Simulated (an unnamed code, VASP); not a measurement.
# Ge (Germanium): VASP beside the unnamed code, part 2 of 4

Wanted: the spread between two codes on one cell, functional and k mesh. Of the first pair: The structure shown is the start of the unnamed-code relaxation below; VASP solves that cell, so the two are compared at the walk's first step.

VASP 6.6.1 and the unnamed code.

So far: The starting structure; the unnamed code: relaxation, r2SCAN.

## 3. VASP: single point, r2SCAN, start cell, pair 1

Level of this step: r2SCAN; plane waves and PAW (Ge_d) (VASP).

The same cell, functional, mesh and smearing now go to VASP, with its own data sets.

Lines of VASP's logs that name or quote its potential files are left out.

The input, INCAR:

```
SYSTEM = Ge
PREC = Accurate
ENCUT = 450
EDIFF = 1E-06
NELM = 120
ISMEAR = 0
SIGMA = 0.02
LREAL = .FALSE.
ALGO = Normal
METAGGA = R2SCAN
LASPH = .TRUE.
NBANDS = 20
LORBIT = 11
LWAVE = .FALSE.
LCHARG = .FALSE.
ISIF = 2
ISYM = 2
GGA_COMPAT = .FALSE.
EFERMI = MIDGAP
LMIXTAU = .TRUE.
KPAR = 2
```

The input, POSCAR:

```
Ge
1.0
    0.0571930000      2.8932050000      2.8074220000
    2.8932050000      0.0571930000      2.8074220000
    2.9503980000      2.9503980000      0.0000000000
Ge
2
Direct
    0.5017772533      0.5017772533      0.4981790238
    0.7482225686      0.7482225686      0.7518208154
```

The input, KPOINTS:

```
Points of the shifted mesh
1728
Reciprocal
 0.0416666667  0.0416666667  0.0416666667 1
 0.0416666667  0.0416666667  0.1250000000 1
 0.0416666667  0.0416666667  0.2083333333 1
 0.0416666667  0.0416666667  0.2916666667 1
 0.0416666667  0.0416666667  0.3750000000 1
 0.0416666667  0.0416666667  0.4583333333 1
 0.0416666667  0.0416666667  0.5416666667 1
 0.0416666667  0.0416666667  0.6250000000 1
 0.0416666667  0.0416666667  0.7083333333 1
 0.0416666667  0.0416666667  0.7916666667 1
 0.0416666667  0.0416666667  0.8750000000 1
 0.0416666667  0.0416666667  0.9583333333 1
 0.0416666667  0.1250000000  0.0416666667 1
 0.0416666667  0.1250000000  0.1250000000 1
 0.0416666667  0.1250000000  0.2083333333 1
 0.0416666667  0.1250000000  0.2916666667 1
 0.0416666667  0.1250000000  0.3750000000 1
 0.0416666667  0.1250000000  0.4583333333 1
 0.0416666667  0.1250000000  0.5416666667 1
 0.0416666667  0.1250000000  0.6250000000 1
 0.0416666667  0.1250000000  0.7083333333 1
 0.0416666667  0.1250000000  0.7916666667 1
 0.0416666667  0.1250000000  0.8750000000 1
 0.0416666667  0.1250000000  0.9583333333 1
 0.0416666667  0.2083333333  0.0416666667 1
 0.0416666667  0.2083333333  0.1250000000 1
 0.0416666667  0.2083333333  0.2083333333 1
 0.0416666667  0.2083333333  0.2916666667 1
 0.0416666667  0.2083333333  0.3750000000 1
 0.0416666667  0.2083333333  0.4583333333 1
 0.0416666667  0.2083333333  0.5416666667 1
 0.0416666667  0.2083333333  0.6250000000 1
 0.0416666667  0.2083333333  0.7083333333 1
 0.0416666667  0.2083333333  0.7916666667 1
 0.0416666667  0.2083333333  0.8750000000 1
 0.0416666667  0.2083333333  0.9583333333 1
 0.0416666667  0.2916666667  0.0416666667 1
 0.0416666667  0.2916666667  0.1250000000 1
 0.0416666667  0.2916666667  0.2083333333 1
 0.0416666667  0.2916666667  0.2916666667 1
 0.0416666667  0.2916666667  0.3750000000 1
 0.0416666667  0.2916666667  0.4583333333 1
 0.0416666667  0.2916666667  0.5416666667 1
 0.0416666667  0.2916666667  0.6250000000 1
 0.0416666667  0.2916666667  0.7083333333 1
 0.0416666667  0.2916666667  0.7916666667 1
 0.0416666667  0.2916666667  0.8750000000 1
 0.0416666667  0.2916666667  0.9583333333 1
 0.0416666667  0.3750000000  0.0416666667 1
 0.0416666667  0.3750000000  0.1250000000 1
 0.0416666667  0.3750000000  0.2083333333 1
 0.0416666667  0.3750000000  0.2916666667 1
 0.0416666667  0.3750000000  0.3750000000 1
 0.0416666667  0.3750000000  0.4583333333 1
 0.0416666667  0.3750000000  0.5416666667 1
 0.0416666667  0.3750000000  0.6250000000 1
 0.0416666667  0.3750000000  0.7083333333 1
 0.0416666667  0.3750000000  0.7916666667 1
 0.0416666667  0.3750000000  0.8750000000 1
 0.0416666667  0.3750000000  0.9583333333 1
 0.0416666667  0.4583333333  0.0416666667 1
 0.0416666667  0.4583333333  0.1250000000 1
 0.0416666667  0.4583333333  0.2083333333 1
 0.0416666667  0.4583333333  0.2916666667 1
 0.0416666667  0.4583333333  0.3750000000 1
 0.0416666667  0.4583333333  0.4583333333 1
 0.0416666667  0.4583333333  0.5416666667 1
 0.0416666667  0.4583333333  0.6250000000 1
 0.0416666667  0.4583333333  0.7083333333 1
 0.0416666667  0.4583333333  0.7916666667 1
 0.0416666667  0.4583333333  0.8750000000 1
 0.0416666667  0.4583333333  0.9583333333 1
 0.0416666667  0.5416666667  0.0416666667 1
 0.0416666667  0.5416666667  0.1250000000 1
 0.0416666667  0.5416666667  0.2083333333 1
 0.0416666667  0.5416666667  0.2916666667 1
 0.0416666667  0.5416666667  0.3750000000 1
 0.0416666667  0.5416666667  0.4583333333 1
 0.0416666667  0.5416666667  0.5416666667 1
 0.0416666667  0.5416666667  0.6250000000 1
 0.0416666667  0.5416666667  0.7083333333 1
 0.0416666667  0.5416666667  0.7916666667 1
 0.0416666667  0.5416666667  0.8750000000 1
 0.0416666667  0.5416666667  0.9583333333 1
 0.0416666667  0.6250000000  0.0416666667 1
 0.0416666667  0.6250000000  0.1250000000 1
 0.0416666667  0.6250000000  0.2083333333 1
 0.0416666667  0.6250000000  0.2916666667 1
 0.0416666667  0.6250000000  0.3750000000 1
 0.0416666667  0.6250000000  0.4583333333 1
 0.0416666667  0.6250000000  0.5416666667 1
 0.0416666667  0.6250000000  0.6250000000 1
 0.0416666667  0.6250000000  0.7083333333 1
 0.0416666667  0.6250000000  0.7916666667 1
 0.0416666667  0.6250000000  0.8750000000 1
 0.0416666667  0.6250000000  0.9583333333 1
 0.0416666667  0.7083333333  0.0416666667 1
 0.0416666667  0.7083333333  0.1250000000 1
 0.0416666667  0.7083333333  0.2083333333 1
 0.0416666667  0.7083333333  0.2916666667 1
 0.0416666667  0.7083333333  0.3750000000 1
 0.0416666667  0.7083333333  0.4583333333 1
 0.0416666667  0.7083333333  0.5416666667 1
 0.0416666667  0.7083333333  0.6250000000 1
 0.0416666667  0.7083333333  0.7083333333 1
 0.0416666667  0.7083333333  0.7916666667 1
 0.0416666667  0.7083333333  0.8750000000 1
 0.0416666667  0.7083333333  0.9583333333 1
 0.0416666667  0.7916666667  0.0416666667 1
 0.0416666667  0.7916666667  0.1250000000 1
 0.0416666667  0.7916666667  0.2083333333 1
 0.0416666667  0.7916666667  0.2916666667 1
[... 1390 lines left out ...]
 0.8750000000  0.4583333333  0.1250000000 1
 0.8750000000  0.4583333333  0.2083333333 1
 0.8750000000  0.4583333333  0.2916666667 1
 0.8750000000  0.4583333333  0.3750000000 1
 0.8750000000  0.4583333333  0.4583333333 1
 0.8750000000  0.4583333333  0.5416666667 1
 0.8750000000  0.4583333333  0.6250000000 1
 0.8750000000  0.4583333333  0.7083333333 1
 0.8750000000  0.4583333333  0.7916666667 1
 0.8750000000  0.4583333333  0.8750000000 1
 0.8750000000  0.4583333333  0.9583333333 1
 0.8750000000  0.5416666667  0.0416666667 1
 0.8750000000  0.5416666667  0.1250000000 1
 0.8750000000  0.5416666667  0.2083333333 1
 0.8750000000  0.5416666667  0.2916666667 1
 0.8750000000  0.5416666667  0.3750000000 1
 0.8750000000  0.5416666667  0.4583333333 1
 0.8750000000  0.5416666667  0.5416666667 1
 0.8750000000  0.5416666667  0.6250000000 1
 0.8750000000  0.5416666667  0.7083333333 1
 0.8750000000  0.5416666667  0.7916666667 1
 0.8750000000  0.5416666667  0.8750000000 1
 0.8750000000  0.5416666667  0.9583333333 1
 0.8750000000  0.6250000000  0.0416666667 1
 0.8750000000  0.6250000000  0.1250000000 1
 0.8750000000  0.6250000000  0.2083333333 1
 0.8750000000  0.6250000000  0.2916666667 1
 0.8750000000  0.6250000000  0.3750000000 1
 0.8750000000  0.6250000000  0.4583333333 1
 0.8750000000  0.6250000000  0.5416666667 1
 0.8750000000  0.6250000000  0.6250000000 1
 0.8750000000  0.6250000000  0.7083333333 1
 0.8750000000  0.6250000000  0.7916666667 1
 0.8750000000  0.6250000000  0.8750000000 1
 0.8750000000  0.6250000000  0.9583333333 1
 0.8750000000  0.7083333333  0.0416666667 1
 0.8750000000  0.7083333333  0.1250000000 1
 0.8750000000  0.7083333333  0.2083333333 1
 0.8750000000  0.7083333333  0.2916666667 1
 0.8750000000  0.7083333333  0.3750000000 1
 0.8750000000  0.7083333333  0.4583333333 1
 0.8750000000  0.7083333333  0.5416666667 1
 0.8750000000  0.7083333333  0.6250000000 1
 0.8750000000  0.7083333333  0.7083333333 1
 0.8750000000  0.7083333333  0.7916666667 1
 0.8750000000  0.7083333333  0.8750000000 1
 0.8750000000  0.7083333333  0.9583333333 1
 0.8750000000  0.7916666667  0.0416666667 1
 0.8750000000  0.7916666667  0.1250000000 1
 0.8750000000  0.7916666667  0.2083333333 1
 0.8750000000  0.7916666667  0.2916666667 1
 0.8750000000  0.7916666667  0.3750000000 1
 0.8750000000  0.7916666667  0.4583333333 1
 0.8750000000  0.7916666667  0.5416666667 1
 0.8750000000  0.7916666667  0.6250000000 1
 0.8750000000  0.7916666667  0.7083333333 1
 0.8750000000  0.7916666667  0.7916666667 1
 0.8750000000  0.7916666667  0.8750000000 1
 0.8750000000  0.7916666667  0.9583333333 1
 0.8750000000  0.8750000000  0.0416666667 1
 0.8750000000  0.8750000000  0.1250000000 1
 0.8750000000  0.8750000000  0.2083333333 1
 0.8750000000  0.8750000000  0.2916666667 1
 0.8750000000  0.8750000000  0.3750000000 1
 0.8750000000  0.8750000000  0.4583333333 1
 0.8750000000  0.8750000000  0.5416666667 1
 0.8750000000  0.8750000000  0.6250000000 1
 0.8750000000  0.8750000000  0.7083333333 1
 0.8750000000  0.8750000000  0.7916666667 1
 0.8750000000  0.8750000000  0.8750000000 1
 0.8750000000  0.8750000000  0.9583333333 1
 0.8750000000  0.9583333333  0.0416666667 1
 0.8750000000  0.9583333333  0.1250000000 1
 0.8750000000  0.9583333333  0.2083333333 1
 0.8750000000  0.9583333333  0.2916666667 1
 0.8750000000  0.9583333333  0.3750000000 1
 0.8750000000  0.9583333333  0.4583333333 1
 0.8750000000  0.9583333333  0.5416666667 1
 0.8750000000  0.9583333333  0.6250000000 1
 0.8750000000  0.9583333333  0.7083333333 1
 0.8750000000  0.9583333333  0.7916666667 1
 0.8750000000  0.9583333333  0.8750000000 1
 0.8750000000  0.9583333333  0.9583333333 1
 0.9583333333  0.0416666667  0.0416666667 1
 0.9583333333  0.0416666667  0.1250000000 1
 0.9583333333  0.0416666667  0.2083333333 1
 0.9583333333  0.0416666667  0.2916666667 1
 0.9583333333  0.0416666667  0.3750000000 1
 0.9583333333  0.0416666667  0.4583333333 1
 0.9583333333  0.0416666667  0.5416666667 1
 0.9583333333  0.0416666667  0.6250000000 1
 0.9583333333  0.0416666667  0.7083333333 1
 0.9583333333  0.0416666667  0.7916666667 1
 0.9583333333  0.0416666667  0.8750000000 1
 0.9583333333  0.0416666667  0.9583333333 1
 0.9583333333  0.1250000000  0.0416666667 1
 0.9583333333  0.1250000000  0.1250000000 1
 0.9583333333  0.1250000000  0.2083333333 1
 0.9583333333  0.1250000000  0.2916666667 1
 0.9583333333  0.1250000000  0.3750000000 1
 0.9583333333  0.1250000000  0.4583333333 1
 0.9583333333  0.1250000000  0.5416666667 1
 0.9583333333  0.1250000000  0.6250000000 1
 0.9583333333  0.1250000000  0.7083333333 1
 0.9583333333  0.1250000000  0.7916666667 1
 0.9583333333  0.1250000000  0.8750000000 1
 0.9583333333  0.1250000000  0.9583333333 1
 0.9583333333  0.2083333333  0.0416666667 1
 0.9583333333  0.2083333333  0.1250000000 1
 0.9583333333  0.2083333333  0.2083333333 1
 0.9583333333  0.2083333333  0.2916666667 1
 0.9583333333  0.2083333333  0.3750000000 1
 0.9583333333  0.2083333333  0.4583333333 1
 0.9583333333  0.2083333333  0.5416666667 1
 0.9583333333  0.2083333333  0.6250000000 1
 0.9583333333  0.2083333333  0.7083333333 1
 0.9583333333  0.2083333333  0.7916666667 1
 0.9583333333  0.2083333333  0.8750000000 1
 0.9583333333  0.2083333333  0.9583333333 1
 0.9583333333  0.2916666667  0.0416666667 1
 0.9583333333  0.2916666667  0.1250000000 1
 0.9583333333  0.2916666667  0.2083333333 1
 0.9583333333  0.2916666667  0.2916666667 1
 0.9583333333  0.2916666667  0.3750000000 1
 0.9583333333  0.2916666667  0.4583333333 1
 0.9583333333  0.2916666667  0.5416666667 1
 0.9583333333  0.2916666667  0.6250000000 1
 0.9583333333  0.2916666667  0.7083333333 1
 0.9583333333  0.2916666667  0.7916666667 1
 0.9583333333  0.2916666667  0.8750000000 1
 0.9583333333  0.2916666667  0.9583333333 1
 0.9583333333  0.3750000000  0.0416666667 1
 0.9583333333  0.3750000000  0.1250000000 1
 0.9583333333  0.3750000000  0.2083333333 1
 0.9583333333  0.3750000000  0.2916666667 1
 0.9583333333  0.3750000000  0.3750000000 1
 0.9583333333  0.3750000000  0.4583333333 1
 0.9583333333  0.3750000000  0.5416666667 1
 0.9583333333  0.3750000000  0.6250000000 1
 0.9583333333  0.3750000000  0.7083333333 1
 0.9583333333  0.3750000000  0.7916666667 1
 0.9583333333  0.3750000000  0.8750000000 1
 0.9583333333  0.3750000000  0.9583333333 1
 0.9583333333  0.4583333333  0.0416666667 1
 0.9583333333  0.4583333333  0.1250000000 1
 0.9583333333  0.4583333333  0.2083333333 1
 0.9583333333  0.4583333333  0.2916666667 1
 0.9583333333  0.4583333333  0.3750000000 1
 0.9583333333  0.4583333333  0.4583333333 1
 0.9583333333  0.4583333333  0.5416666667 1
 0.9583333333  0.4583333333  0.6250000000 1
 0.9583333333  0.4583333333  0.7083333333 1
 0.9583333333  0.4583333333  0.7916666667 1
 0.9583333333  0.4583333333  0.8750000000 1
 0.9583333333  0.4583333333  0.9583333333 1
 0.9583333333  0.5416666667  0.0416666667 1
 0.9583333333  0.5416666667  0.1250000000 1
 0.9583333333  0.5416666667  0.2083333333 1
 0.9583333333  0.5416666667  0.2916666667 1
 0.9583333333  0.5416666667  0.3750000000 1
 0.9583333333  0.5416666667  0.4583333333 1
 0.9583333333  0.5416666667  0.5416666667 1
 0.9583333333  0.5416666667  0.6250000000 1
 0.9583333333  0.5416666667  0.7083333333 1
 0.9583333333  0.5416666667  0.7916666667 1
 0.9583333333  0.5416666667  0.8750000000 1
 0.9583333333  0.5416666667  0.9583333333 1
 0.9583333333  0.6250000000  0.0416666667 1
 0.9583333333  0.6250000000  0.1250000000 1
 0.9583333333  0.6250000000  0.2083333333 1
 0.9583333333  0.6250000000  0.2916666667 1
 0.9583333333  0.6250000000  0.3750000000 1
 0.9583333333  0.6250000000  0.4583333333 1
 0.9583333333  0.6250000000  0.5416666667 1
 0.9583333333  0.6250000000  0.6250000000 1
 0.9583333333  0.6250000000  0.7083333333 1
 0.9583333333  0.6250000000  0.7916666667 1
 0.9583333333  0.6250000000  0.8750000000 1
 0.9583333333  0.6250000000  0.9583333333 1
 0.9583333333  0.7083333333  0.0416666667 1
 0.9583333333  0.7083333333  0.1250000000 1
 0.9583333333  0.7083333333  0.2083333333 1
 0.9583333333  0.7083333333  0.2916666667 1
 0.9583333333  0.7083333333  0.3750000000 1
 0.9583333333  0.7083333333  0.4583333333 1
 0.9583333333  0.7083333333  0.5416666667 1
 0.9583333333  0.7083333333  0.6250000000 1
 0.9583333333  0.7083333333  0.7083333333 1
 0.9583333333  0.7083333333  0.7916666667 1
 0.9583333333  0.7083333333  0.8750000000 1
 0.9583333333  0.7083333333  0.9583333333 1
 0.9583333333  0.7916666667  0.0416666667 1
 0.9583333333  0.7916666667  0.1250000000 1
 0.9583333333  0.7916666667  0.2083333333 1
 0.9583333333  0.7916666667  0.2916666667 1
 0.9583333333  0.7916666667  0.3750000000 1
 0.9583333333  0.7916666667  0.4583333333 1
 0.9583333333  0.7916666667  0.5416666667 1
 0.9583333333  0.7916666667  0.6250000000 1
 0.9583333333  0.7916666667  0.7083333333 1
 0.9583333333  0.7916666667  0.7916666667 1
 0.9583333333  0.7916666667  0.8750000000 1
 0.9583333333  0.7916666667  0.9583333333 1
 0.9583333333  0.8750000000  0.0416666667 1
 0.9583333333  0.8750000000  0.1250000000 1
 0.9583333333  0.8750000000  0.2083333333 1
 0.9583333333  0.8750000000  0.2916666667 1
 0.9583333333  0.8750000000  0.3750000000 1
 0.9583333333  0.8750000000  0.4583333333 1
 0.9583333333  0.8750000000  0.5416666667 1
 0.9583333333  0.8750000000  0.6250000000 1
 0.9583333333  0.8750000000  0.7083333333 1
 0.9583333333  0.8750000000  0.7916666667 1
 0.9583333333  0.8750000000  0.8750000000 1
 0.9583333333  0.8750000000  0.9583333333 1
 0.9583333333  0.9583333333  0.0416666667 1
 0.9583333333  0.9583333333  0.1250000000 1
 0.9583333333  0.9583333333  0.2083333333 1
 0.9583333333  0.9583333333  0.2916666667 1
 0.9583333333  0.9583333333  0.3750000000 1
 0.9583333333  0.9583333333  0.4583333333 1
 0.9583333333  0.9583333333  0.5416666667 1
 0.9583333333  0.9583333333  0.6250000000 1
 0.9583333333  0.9583333333  0.7083333333 1
 0.9583333333  0.9583333333  0.7916666667 1
 0.9583333333  0.9583333333  0.8750000000 1
 0.9583333333  0.9583333333  0.9583333333 1
```

Potentials, in the order of the species: Ge_d (PBE family, release 64).

On the command line:

```bash
$ mpirun -np 2 vasp_std
```

Log:

```text
[banner, memory and clock lines left out]
running    2 mpi-ranks, on    1 nodes
 distrk:  each k-point on    1 cores,    2 groups
 distr:  one band on    1 cores,    1 groups

 POSCAR found type information on POSCAR Ge
 POSCAR found :  1 types and       2 ions
|                                                                             |
|               ----> ADVICE to this user running VASP <----                  |
|                                                                             |
|     You enforced a specific xc type in the INCAR file but a different       |
|     [... a line on the potential file left out ...]
|     I HOPE YOU KNOW WHAT YOU ARE DOING!                                     |
|                                                                             |

 LDA part: xc-table for (None), standard interpolation
 POSCAR, INCAR and KPOINTS ok, starting setup
 FFT: planning ... GRIDC
 FFT: planning ... GRID_SOFT
 FFT: planning ... GRID
 WAVECAR not read
 entering main loop
       N       E                     dE             d eps       ncg     rms          rms(c)
DAV:   1     0.161314935713E+03    0.16131E+03   -0.14353E+04 74156   0.360E+03
DAV:   2    -0.492354704587E+01   -0.16624E+03   -0.16187E+03 69264   0.573E+02
DAV:   3    -0.296195513516E+02   -0.24696E+02   -0.24534E+02 77928   0.144E+02
DAV:   4    -0.304070193981E+02   -0.78747E+00   -0.78699E+00 77760   0.305E+01
DAV:   5    -0.304205007275E+02   -0.13481E-01   -0.13481E-01 77460   0.434E+00    0.320E+00
DAV:   6    -0.277180758582E+02    0.27024E+01   -0.37130E-01 74676   0.106E+01    0.186E+00
DAV:   7    -0.277996345429E+02   -0.81559E-01   -0.31809E-01 90832   0.815E+00    0.319E-01
DAV:   8    -0.277294667115E+02    0.70168E-01   -0.15002E-01 70500   0.480E+00    0.123E-01
DAV:   9    -0.277117994551E+02    0.17667E-01   -0.39404E-03 80120   0.663E-01    0.115E-01
DAV:  10    -0.277163360148E+02   -0.45366E-02   -0.32450E-04 75872   0.205E-01    0.100E-01
DAV:  11    -0.277109387221E+02    0.53973E-02   -0.79742E-03 71676   0.110E+00    0.597E-02
DAV:  12    -0.277131067548E+02   -0.21680E-02   -0.62305E-04 70164   0.259E-01    0.400E-02
DAV:  13    -0.277131688120E+02   -0.62057E-04   -0.28892E-05 80724   0.515E-02    0.341E-02
DAV:  14    -0.277133890794E+02   -0.22027E-03   -0.80651E-05 69960   0.860E-02    0.796E-03
DAV:  15    -0.277133981344E+02   -0.90550E-05   -0.12778E-05 56744   0.327E-02    0.504E-03
DAV:  16    -0.277134060326E+02   -0.78982E-05   -0.23729E-06 57756   0.182E-02    0.285E-03
DAV:  17    -0.277134080236E+02   -0.19911E-05   -0.40898E-06 56636   0.184E-02    0.107E-03
DAV:  18    -0.277134118846E+02   -0.38609E-05   -0.53025E-07 55800   0.788E-03    0.846E-04
DAV:  19    -0.277134126355E+02   -0.75090E-06   -0.15868E-07 43448   0.420E-03
   1 F= -.27713413E+02 E0= -.27713413E+02  d E =-.536377E-34
```

Hardware: 2 MPI ranks of Intel Xeon Platinum 8375C at 2.90GHz (Ice Lake), shared host.

(Continued in part 3 of 4.)

[Lines on the potential files, build, host, timing and source positions are cut from VASP's logs without a mark.]

[Logs are printed without paths, hosts, clocks, repeated set-up lines and the standing remarks that a program may print on its own settings, such as how far it seeks lower states.]

[Hosts, paths, dates, database ids (printed as entryN), source tags and the programs' standing remarks are cut or masked in the printed files.]

[VASP runs that did not converge can be left out without a line of their own.]
